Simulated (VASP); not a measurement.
The cell holds one Ag (fcc) (111) slab, with vacuum along c, ions free to move until forces fall under 0.03 eV/Å, no reconstruction beyond this cell, dipole correction on.

```yaml
crystal:
  lattice:
    - [2.93271, 0.00000, 0.00000]
    - [-1.46635, 2.53980, 0.00000]
    - [0.00000, 0.00000, 29.57805]
  atoms:
    - { symbol: Ag, position: [0.33333, 0.66667, 0.29789] }
    - { symbol: Ag, position: [0.00000, 0.00000, 0.37831] }
    - { symbol: Ag, position: [0.66667, 0.33333, 0.45942] }
    - { symbol: Ag, position: [0.33333, 0.66667, 0.54058] }
    - { symbol: Ag, position: [0.00000, 0.00000, 0.62169] }
    - { symbol: Ag, position: [0.66667, 0.33333, 0.70211] }
```

Level of theory: PBE GGA, VASP's PBE PAW potentials (set 64) (plane waves; VASP). Numerical set-up: 400 eV cut-off, 11×11×1 Γ-centred mesh, first-order Methfessel-Paxton smearing of 0.10 eV, potentials Ag.

Slab and bulk use different k-meshes, so the surface energy is good to a few per cent at best.

Q: Predict its surface energy, work function, band gap (on the k-mesh).

A: 
The surface energy comes out as 41 meV/Å² and the work function comes out as 4.53 eV. The band gap (on the k-mesh) is none (metal, semimetal or under 0.01 eV).

Measured: work function 4.53 eV (computed value off by +0.00 eV), as given by Abhirup Patra et al., Proceedings of the National Academy of Sciences (2017), arXiv:1702.08515.

The cell is a thin slab with vacuum, built from Ag (fcc): (111) face.
